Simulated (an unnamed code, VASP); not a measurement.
**BN: VASP beside the unnamed code**

Aim: how closely do two programs agree when they are given the same cell, functional and k mesh?

Method: plane waves, with VASP 6.6.1 beside it; single point at LDA and band structure at LDA, in the unnamed code.

## Step 1: Set-up

The structure is hexagonal, space group P6_3/mmc (No. 194). The conventional cell has a = 2.504 Å, b = 2.504 Å, c = 6.661 Å, α = 90.00°, β = 90.00°, γ = 120.00°. Nearest to B lie 3 N at 1.45 Å. Nearest to N lie 3 B at 1.45 Å. Farther neighbours and most contacts between anions are not listed.

Structure file:

```cif
data_structure
_symmetry_space_group_name_H-M 'P 1'
_symmetry_Int_Tables_number 1
_cell_length_a 2.5040
_cell_length_b 2.5040
_cell_length_c 6.6612
_cell_angle_alpha 90.000
_cell_angle_beta 90.000
_cell_angle_gamma 120.000
_cell_volume 36.17
loop_
_atom_site_label
_atom_site_type_symbol
_atom_site_fract_x
_atom_site_fract_y
_atom_site_fract_z
_atom_site_occupancy
B1 B 0.33333 0.66667 0.25000 1
B2 B 0.66667 0.33333 0.75000 1
N3 N 0.33333 0.66667 0.75000 1
N4 N 0.66667 0.33333 0.25000 1
```

## Step 2: unnamed code: single point, LDA

The unnamed code runs on its default PAW (the set named soft_2) files.

With cell and atoms fixed, the geometry can't cause a difference; cores, projectors, grids and the points listed under the comparison can.

Contents of input.yaml:

```yaml
crystal:
  lattice:
    - [2.50399, 0.0, 0.0]
    - [-1.251995, 2.1685189508, 0.0]
    - [0.0, 0.0, 6.6612]
  atoms:
    - { symbol: B, position: [0.3333333333, 0.6666666667, 0.25] }
    - { symbol: B, position: [0.6666666667, 0.3333333333, 0.75] }
    - { symbol: "N", position: [0.3333333333, 0.6666666667, 0.75] }
    - { symbol: "N", position: [0.6666666667, 0.3333333333, 0.25] }
hamiltonian:
  xc: lda
  pseudopotentials: { kind: paw }
kpoints:
  mp_grid: { grid: [10, 10, 4] }
scf:
  occupations: { method: fermi_dirac, width: 0.05 }
  n_extra_bands: 5
output:
  forces: true
  stress: true
  eigenvalues: true
```

Command:

```
$ dft run input.yaml --threads 2 --pin off --max-ram 4608MiB --backend cpu --events-out ev --progress --plain --runs-dir out
```

Numbers of over 12 decimals in the logs are rounded to 6 here.

The log of the run:

```text
scf.n_extra_bands = 5 over 8 filled bands (N_el = 16.0): the run solves 13 bands
Engine: dft, aarch64-unknown-linux-gnu
Pseudopotentials: kind: paw
Pseudopotential: B, paw, valence charge 3, recommended cutoff 420 eV (normal), B.paw
Pseudopotential: N, paw, valence charge 5, recommended cutoff 420 eV (normal), N.paw
Functional definition: SPW92
  exchange = slater_x
  correlation = pw_c
Crystal: 4 atoms, lattice volume = 36.170 Å³
Basis set: ecut = 420 eV, 713 PW (Γ)
Bands: 13, of which v1, the nominal top of the filled ones, is band 8 counted from 1 (7 counted from 0)
Symmetry: 24 space group operations
Space group: P63/mmc (ITA 194), of the structure as read, at distance tolerance 3.3e-5 Å
k-points: 42 of 400
Non-local potential: B, projectors of the file, l = 0: 2, l = 1: 2, l = 2: 1
Non-local potential: N, projectors of the file, l = 0: 2, l = 1: 2, l = 2: 1
PAW form: soft (Blöchl's): semilocal exchange-correlation on the pseudo side does not see the compensation charge
PAW frozen core: B, regenerated for the run's functional, and the local potential with it (the file was generated under x = pbe(κ = 0.804, μ = 0.219515), c = pbe(β = 0.066725))
PAW frozen core: N, regenerated for the run's functional, and the local potential with it (the file was generated under x = pbe(κ = 0.804, μ = 0.219515), c = pbe(β = 0.066725))
PAW one-centre angular grid: B, 110 points (default); XC on 64 Gauss nodes
PAW one-centre angular grid: N, 110 points (default); XC on 64 Gauss nodes
Initial density: superposition of atomic densities (neutral atoms: chi_scale 0, normalization atom), corrected by the library's trained network
Initial wavefunctions: pseudopotential atomic-orbital guess
Functional: x = slater, c = lda
SCF iter   1: F=—  HF=-1052.689488 eV  |F-HF|=—  |Δ(HF+E_count)|=         —  Δρ=8.71e-3  dr2=2.47e-2  ethr=1.77e-3  ⟨swp⟩=6.5  Hψ=3146  notcnv=0
preconditioner: auto → none  [insulator: Δε(μ)=3.936 eV  Ē_g=16.292 eV  σ=0.050 eV  W_gap=1.00  n_scr=4 (ndim 8)  ℏωp=24.7 eV  f_vac=0.023  D(μ)=0.00/eV (n_scr^D=0)  ε∞_Penn≈3.3]
SCF iter   2: F=—  HF=-1052.683442 eV  |F-HF|=—  |Δ(HF+E_count)|=   6.05e-3  Δρ=4.16e-3  dr2=2.86e-3  ethr=1.54e-4  ⟨swp⟩=2.9  Hψ=1336  notcnv=0  defer=42
SCF iter   3: F=—  HF=-1052.682589 eV  |F-HF|=—  |Δ(HF+E_count)|=   8.53e-4  Δρ=1.57e-3  dr2=3.73e-4  ethr=1.79e-5  ⟨swp⟩=2.3  Hψ=826  notcnv=0  defer=42
SCF iter   4: F=—  HF=-1052.682497 eV  |F-HF|=—  |Δ(HF+E_count)|=   9.17e-5  Δρ=2.40e-4  dr2=9.62e-6  ethr=2.33e-6  ⟨swp⟩=1.0  Hψ=504  notcnv=0  defer=42
SCF iter   5: F=—  HF=-1052.682496 eV  |F-HF|=—  |Δ(HF+E_count)|=   1.88e-6  Δρ=1.96e-5  dr2=4.49e-8  ethr=6.02e-8  ⟨swp⟩=2.4  Hψ=849  notcnv=0  defer=42
SCF iter   6: F=-1052.682496 eV  HF=-1052.682496 eV  |F-HF|=1.29e-9  |Δ(HF+E_count)|=   2.09e-8  Δρ=4.28e-6  dr2=2.46e-9  ethr=2.81e-10  ⟨swp⟩=6.1  Hψ=2428  notcnv=0
SCF 1 converged in 6 iterations: F = -1052.682496 eV  dr2 = 2.46e-9
  greatest PAW one-centre occupation: 0.791 electrons in one spin orbital (limit 2), on the N atom at site 3 (counted from 0), in its partial waves of l = 0
SCF converged after 6 iterations
Free energy (F): -1052.682496 eV
Harris-Foulkes:  -1052.682496 eV  (|F-HF|=1.29e-9)
Internal energy: -1052.682496 eV  (E = F + TS)
E sigma→0 (E₀):  -1052.682496 eV
Fermi energy:    6.520584 eV
--- Per-component energies (eV) ---
  E_band       = -42.170064
  E_kinetic    = 365.612120
  E_local      = -697.956166  (includes V_loc(G=0)·N_el)
  E_nonlocal   = 119.669200
  E_hartree    = 223.089496
  E_xc         = -182.007765
  E_vxc        = -226.958563  (∫ρ·V_xc dr)
  E_paw        = -383.466107  (= ΣΔE_a)
  E_vpaw       = -48.715955  (= ΣTr[D̂ρ^β])
  E_aug_tail   = 0.000193  (compensation charges beyond the density's cutoff)
  E_ewald      = -497.875223
  E_core_change = 0.251757  (= ΣΔE_core)
  E_smearing   = -0.000000  (= −TS)
  E_closure    = -0.000000  (closes the sum)
  Σ components = -1052.682496   (vs F -1052.682496, Δ=0.00e0)
--- Forces (eV/Å), atoms counted from 1 ---
  atom   1  B     -0.00000000    -0.00000000    -0.00000000
  atom   2  B     -0.00000000     0.00000000     0.00000000
  atom   3  N      0.00000000    -0.00000000     0.00000000
  atom   4  N      0.00000000     0.00000000    -0.00000000
  max |Σ_I F_I| component: 1.48e-16 eV/Å
--- Stress (GPa, compression-positive) ---
       -6.565998       0.000000       0.000000
       -0.000000      -6.565998       0.000000
        0.000000       0.000000      -0.634625
  P = ⅓ Tr σ = -4.5889 GPa (-45.889 kbar)
--- Band table (eV; the first three rows and the last of 42) ---
  k-point 0: bands = [... 4 lower, 3.0900, 3.0900, 3.1251, 3.1251, 9.3513, 14.4144, 15.8849, 15.8849, ... 1 higher]
  k-point 1: bands = [... 4 lower, 3.0955, 3.0955, 3.1208, 3.1208, 10.0620, 13.5458, 15.9029, 15.9029, ... 1 higher]
  k-point 2: bands = [... 4 lower, 3.1079, 3.1079, 3.1079, 3.1079, 11.7450, 11.7450, 15.9459, 15.9459, ... 1 higher]
  k-point 41: bands = [... 4 lower, -2.3277, -2.3277, 4.2298, 4.2298, 9.0856, 9.0856, 16.1757, 16.1757, ... 1 higher]
```

Run time: 1.2 s. Hardware: 2 threads of Arm Neoverse N1, shared host; peak memory 0.26 GiB.

The run ends at a pressure of -4.59 GPa.

## Step 3: VASP: single point, LDA

The same cell, functional (in two slightly different forms), mesh and smearing now go to VASP, with its own data sets and cutoff.

Lines of VASP's logs that name or quote its potential files are left out.

Contents of INCAR:

```
SYSTEM = BN
PREC = Accurate
ENCUT = 520
EDIFF = 1E-06
NELM = 100
ISMEAR = -1
SIGMA = 0.05
LREAL = .FALSE.
ALGO = Normal
GGA = CA
NBANDS = 14
LORBIT = 11
LWAVE = .FALSE.
LCHARG = .FALSE.
KPAR = 4
ISIF = 2
```

Contents of POSCAR:

```
BN
1.0
    2.5039900000      0.0000000000      0.0000000000
   -1.2519950000      2.1685189508      0.0000000000
    0.0000000000      0.0000000000      6.6612000000
B N
2 2
Direct
    0.3333333333      0.6666666667      0.2500000000
    0.6666666667      0.3333333333      0.7500000000
    0.3333333333      0.6666666667      0.7500000000
    0.6666666667      0.3333333333      0.2500000000
```

Contents of KPOINTS:

```
Automatic mesh
0
Gamma
10 10 4
0 0 0
```

Potentials, in the order of the species: B and N (LDA family, release 64).

Command:

```
$ mpirun -np 4 vasp_std
```

The log of the run:

```text
[banner, memory and clock lines left out]
running    4 mpi-ranks, on    1 nodes
 distrk:  each k-point on    1 cores,    4 groups
 distr:  one band on    1 cores,    1 groups

 POSCAR found type information on POSCAR B N
 POSCAR found :  2 types and       4 ions
 LDA part: xc-table for (Slater(with rela. corr.)+CA(PZ))
 , standard interpolation
 POSCAR, INCAR and KPOINTS ok, starting setup
 FFT: planning ... GRIDC
 FFT: planning ... GRID_SOFT
 FFT: planning ... GRID
 WAVECAR not read
 entering main loop
       N       E                     dE             d eps       ncg     rms          rms(c)
DAV:   1     0.532901747823E+02    0.53290E+02   -0.82362E+03  1176   0.106E+03
DAV:   2    -0.388251384667E+02   -0.92115E+02   -0.83468E+02  1680   0.229E+02
DAV:   3    -0.425069994470E+02   -0.36819E+01   -0.36574E+01  1494   0.468E+01
DAV:   4    -0.425347003667E+02   -0.27701E-01   -0.27675E-01  1416   0.449E+00
DAV:   5    -0.425350267800E+02   -0.32641E-03   -0.32640E-03  1506   0.469E-01    0.110E+01
DAV:   6    -0.390473616822E+02    0.34877E+01   -0.71116E+00  1344   0.206E+01    0.481E+00
DAV:   7    -0.386939823180E+02    0.35338E+00   -0.43687E-01  1488   0.506E+00    0.295E+00
DAV:   8    -0.385767399623E+02    0.11724E+00   -0.31673E-01  1356   0.392E+00    0.437E-01
DAV:   9    -0.385720747520E+02    0.46652E-02   -0.15434E-02  1362   0.984E-01    0.179E-01
DAV:  10    -0.385720578975E+02    0.16854E-04   -0.68105E-04  1428   0.213E-01    0.259E-02
DAV:  11    -0.385720742693E+02   -0.16372E-04   -0.26157E-05  1410   0.453E-02    0.177E-02
DAV:  12    -0.385720737070E+02    0.56226E-06   -0.69142E-06  1344   0.200E-02
   1 F= -.38572074E+02 E0= -.38572074E+02  d E =-.316171E-10
```

From OUTCAR (step 3):

```text
ion  position               nearest neighbor table
   1  0.333  0.667  0.250-   4 1.45   4 1.45   4 1.45
   2  0.667  0.333  0.750-   3 1.45   3 1.45   3 1.45
   3  0.333  0.667  0.750-   2 1.45   2 1.45   2 1.45
   4  0.667  0.333  0.250-   1 1.45   1 1.45   1 1.45

  LATTYP: Found a hexagonal cell.
 ALAT       =     2.5039900000
 C/A-ratio  =     2.6602342661

 Subroutine GETGRP returns: Found 24 space group operations
 (whereof 12 operations were pure point group operations)

The static configuration has the point symmetry D_3d.
 The point group associated with its full space group is D_6h.

 Found     42 irreducible k-points:

   k-points           NKPTS =     42   k-points in BZ     NKDIM =     42   number of bands    NBANDS=     14

   dimension x,y,z NGX =    20 NGY =   20 NGZ =   50
   dimension x,y,z NGXF=    40 NGYF=   40 NGZF=  100

   ENCUT  =  520.0 eV  38.22 Ry    6.18 a.u.   4.66  4.66 12.39*2*pi/ulx,y,z

   NELECT =      16.0000    total number of electrons

 k-points in reciprocal lattice and weights: Automatic mesh
   0.00000000  0.00000000  0.00000000       0.003
   0.10000000 -0.00000000  0.00000000       0.015
   0.20000000 -0.00000000  0.00000000       0.015
   0.30000000  0.00000000  0.00000000       0.015
   0.40000000 -0.00000000  0.00000000       0.015
   0.50000000 -0.00000000  0.00000000       0.007
   0.10000000  0.10000000  0.00000000       0.015
   0.20000000  0.10000000  0.00000000       0.030
   0.30000000  0.10000000  0.00000000       0.030
[...]
0.40000000  0.20000000  0.50000000       0.015
   0.30000000  0.30000000  0.50000000       0.015

 average (electrostatic) potential at core
       1 -34.2294       2 -34.2294       3 -64.7834       4 -64.7834

 E-fermi :   3.2353

 k-point     1 :       0.0000    0.0000    0.0000
  band No.  band energies     occupation
    ...
      4      -2.0125      2.00000
      5       0.7785      2.00000
      6       0.7785      2.00000
      7       0.8151      2.00000
      8       0.8151      2.00000
      9       7.0357      0.00000
     10      12.1135      0.00000
     11      13.5504      0.00000
     12      13.5504      0.00000
     13      13.6746      0.00000
    ...

 k-point     2 :       0.1000   -0.0000    0.0000
  band No.  band energies     occupation
    ...
      4      -1.7705      2.00000
      5       0.0052      2.00000
      6       0.0368      2.00000
      7       0.4108      2.00000
      8       0.4532      2.00000
      9       7.3804      0.00000
     10      11.9976      0.00000
     11      13.3387      0.00000
     12      13.5788      0.00000
     13      14.2636      0.00000
    ...

 k-point     3 :       0.2000   -0.0000    0.0000
  band No.  band energies     occupation
    ...
      4      -1.8543      2.00000
      5      -1.8074      2.00000
      6      -1.0662      2.00000
      7      -0.4143      2.00000
      8      -0.3622      2.00000
      9       8.2698      0.00000
     10      11.4026      0.00000
     11      12.4101      0.00000
     12      12.8688      0.00000
     13      13.4768      0.00000
    ...

  Total       -1.3163671     -1.3163671     -0.1826543      0.0000000     -0.0000000     -0.0000000
  in kB      -58.3094983    -58.3094983     -8.0908146      0.0000000     -0.0000000     -0.0000000
  external PRESSURE =     -41.5699371 kB  Pullay stress =       0.0000000 kB

  energy-cutoff  :      520.00
  volume of cell :       36.17
      direct lattice vectors                 reciprocal lattice vectors
     2.503990000  0.000000000  0.000000000     0.399362617  0.230572115  0.000000000
    -1.251995000  2.168518951  0.000000000     0.000000000  0.461144229  0.000000000
     0.000000000  0.000000000  6.661200000     0.000000000  0.000000000  0.150123101

 POSITION                                       TOTAL-FORCE (eV/Angst)
 -----------------------------------------------------------------------------------
     -0.00000      1.44568      1.66530         0.000000      0.000000      0.000000
      1.25200      0.72284      4.99590        -0.000000     -0.000000     -0.000000
     -0.00000      1.44568      4.99590         0.000000      0.000000      0.000000
      1.25200      0.72284      1.66530        -0.000000      0.000000      0.000000
 -----------------------------------------------------------------------------------
    total drift:                               -0.000000      0.000000      0.000000

  FREE ENERGIE OF THE ION-ELECTRON SYSTEM (eV)
  ---------------------------------------------------
  free  energy   TOTEN  =       -38.5720737070 eV

  energy  without entropy=      -38.5720737070  energy(sigma->0) =      -38.57207371

 total charge
# of ion       s       p       d       tot
------------------------------------------
    1        0.740   1.437   0.000   2.176
    2        0.740   1.437   0.000   2.176
    3        1.214   2.766   0.000   3.980
    4        1.214   2.766   0.000   3.980
--------------------------------------------------
tot          3.907   8.406   0.000  12.313

[... 3 further parts left out ...]
```

At this level the cell is under a tension of 4.2 GPa, so at these settings it is away from equilibrium.

## Step 4: Comparison

Known differences besides the PAW data sets themselves: the two LDA forms differ slightly; the cutoff is 420 eV in the unnamed code and 520 eV in VASP; the unnamed code makes its cores anew for this functional, VASP keeps those of its LDA data sets. Total energies have different zeros and are not compared.

Compared:

```tsv
quantity	unnamed code	VASP	difference
pressure (GPa)	-4.59	-4.16	-0.43
gap on the k mesh (eV)	4.051	4.036	+0.016
```

The unnamed code's pressure holds a Pulay correction of 0.76 GPa; VASP's holds none.

## Step 5: unnamed code: band structure, LDA

Levels along a path test the potential and the projectors away from the mesh points.

The cell comes out of the VASP series on this material, whose earlier steps may have relaxed, scaled or displaced it; both programs get it as it stands.

Contents of input.yaml:

```yaml
crystal:
  lattice:
    - [2.50399, 0.0, 0.0]
    - [-1.251995, 2.1685189508, 0.0]
    - [0.0, 0.0, 6.6612]
  atoms:
    - { symbol: B, position: [0.362738, 0.720107, 0.248663] }
    - { symbol: B, position: [0.650183, 0.331216, 0.755649] }
    - { symbol: "N", position: [0.329242, 0.613266, 0.74992] }
    - { symbol: "N", position: [0.67119, 0.338645, 0.2434] }
hamiltonian:
  xc: lda
  pseudopotentials: { kind: paw }
kpoints:
  mp_grid: { grid: [11, 11, 4] }
  band_path:
    path:
      - [0.0, 0.0, 0.0]
      - [0.13333, 0.0, 0.0]
      - [0.3, 0.0, 0.0]
      - [0.46667, 0.0, 0.0]
      - [0.5, 0.0, 0.0]
      - [0.46667, 0.06667, 0.0]
      - [0.41111, 0.17778, 0.0]
      - [0.35556, 0.28889, 0.0]
      - [0.28889, 0.28889, 0.0]
      - [0.17778, 0.17778, 0.0]
      - [0.06667, 0.06667, 0.0]
      - [0.0, 0.0, 0.03333]
      - [0.0, 0.0, 0.2]
      - [0.0, 0.0, 0.36667]
      - [0.0, 0.0, 0.5]
      - [0.16667, 0.0, 0.5]
      - [0.3, 0.0, 0.5]
      - [0.46667, 0.0, 0.5]
      - [0.46667, 0.06667, 0.5]
      - [0.41111, 0.17778, 0.5]
      - [0.35556, 0.28889, 0.5]
      - [0.28889, 0.28889, 0.5]
      - [0.17778, 0.17778, 0.5]
      - [0.06667, 0.06667, 0.5]
      - [0.5, 0.0, 0.46667]
      - [0.5, 0.0, 0.3]
      - [0.5, 0.0, 0.13333]
      - [0.33333, 0.33333, 0.0]
      - [0.33333, 0.33333, 0.16667]
      - [0.33333, 0.33333, 0.33333]
      - [0.33333, 0.33333, 0.5]
    npoints: 1
scf:
  occupations: { method: fermi_dirac, width: 0.05 }
  n_extra_bands: 8
output:
  forces: true
  stress: true
  eigenvalues: true
```

Command:

```
$ dft run input.yaml --threads 2 --pin off --max-ram 4608MiB --backend cpu --events-out ev --progress --plain --runs-dir out
```

The log of the run:

```text
[...]
Crystal: 4 atoms, lattice volume = 36.170 Å³
Basis set: ecut = 420 eV, 713 PW (Γ)
Bands: 16, of which v1, the nominal top of the filled ones, is band 8 counted from 1 (7 counted from 0)
Symmetry: 1 space group operations
[...]
k-points: 243 of 484 (time reversal used)
[...]
k-point 0: bands = [... 4 lower, 1.5108, 1.9244, 4.2558, 4.7460, 9.3137, 13.8556, 14.3772, 14.3846, ... 4 higher]
  k-point 1: bands = [... 4 lower, 1.5133, 1.9261, 4.2566, 4.7471, 10.0128, 13.4437, 13.9037, 14.3803, ... 4 higher]
  k-point 2: bands = [... 4 lower, 1.5145, 1.9268, 4.2563, 4.7472, 11.5912, 11.7553, 13.8860, 14.3803, ... 4 higher]
  k-point 242: bands = [... 4 lower, -0.1817, 0.2315, 2.2986, 3.2916, 9.7420, 10.6683, 13.7870, 14.4463, ... 4 higher]
[key lines of the parts left out:]
SCF converged after 6 iterations
Free energy (F): -1051.938343 eV
Fermi energy:    6.469427 eV
P = ⅓ Tr σ = 2.1154 GPa (21.154 kbar)
```

Run time: 13 s. Hardware: 2 threads; peak memory 0.4 GiB; 25 s of CPU time.

(Continued in part 2 of 2.)

[Lines on the potential files, build, host, timing and source positions are cut from VASP's logs without a mark.]

[Logs are printed without paths, hosts, clocks, repeated set-up lines and the standing remarks that a program may print on its own settings, such as how far it seeks lower states.]

[Hosts, paths, dates, database ids (printed as entryN), source tags and the programs' standing remarks are cut or masked in the printed files.]
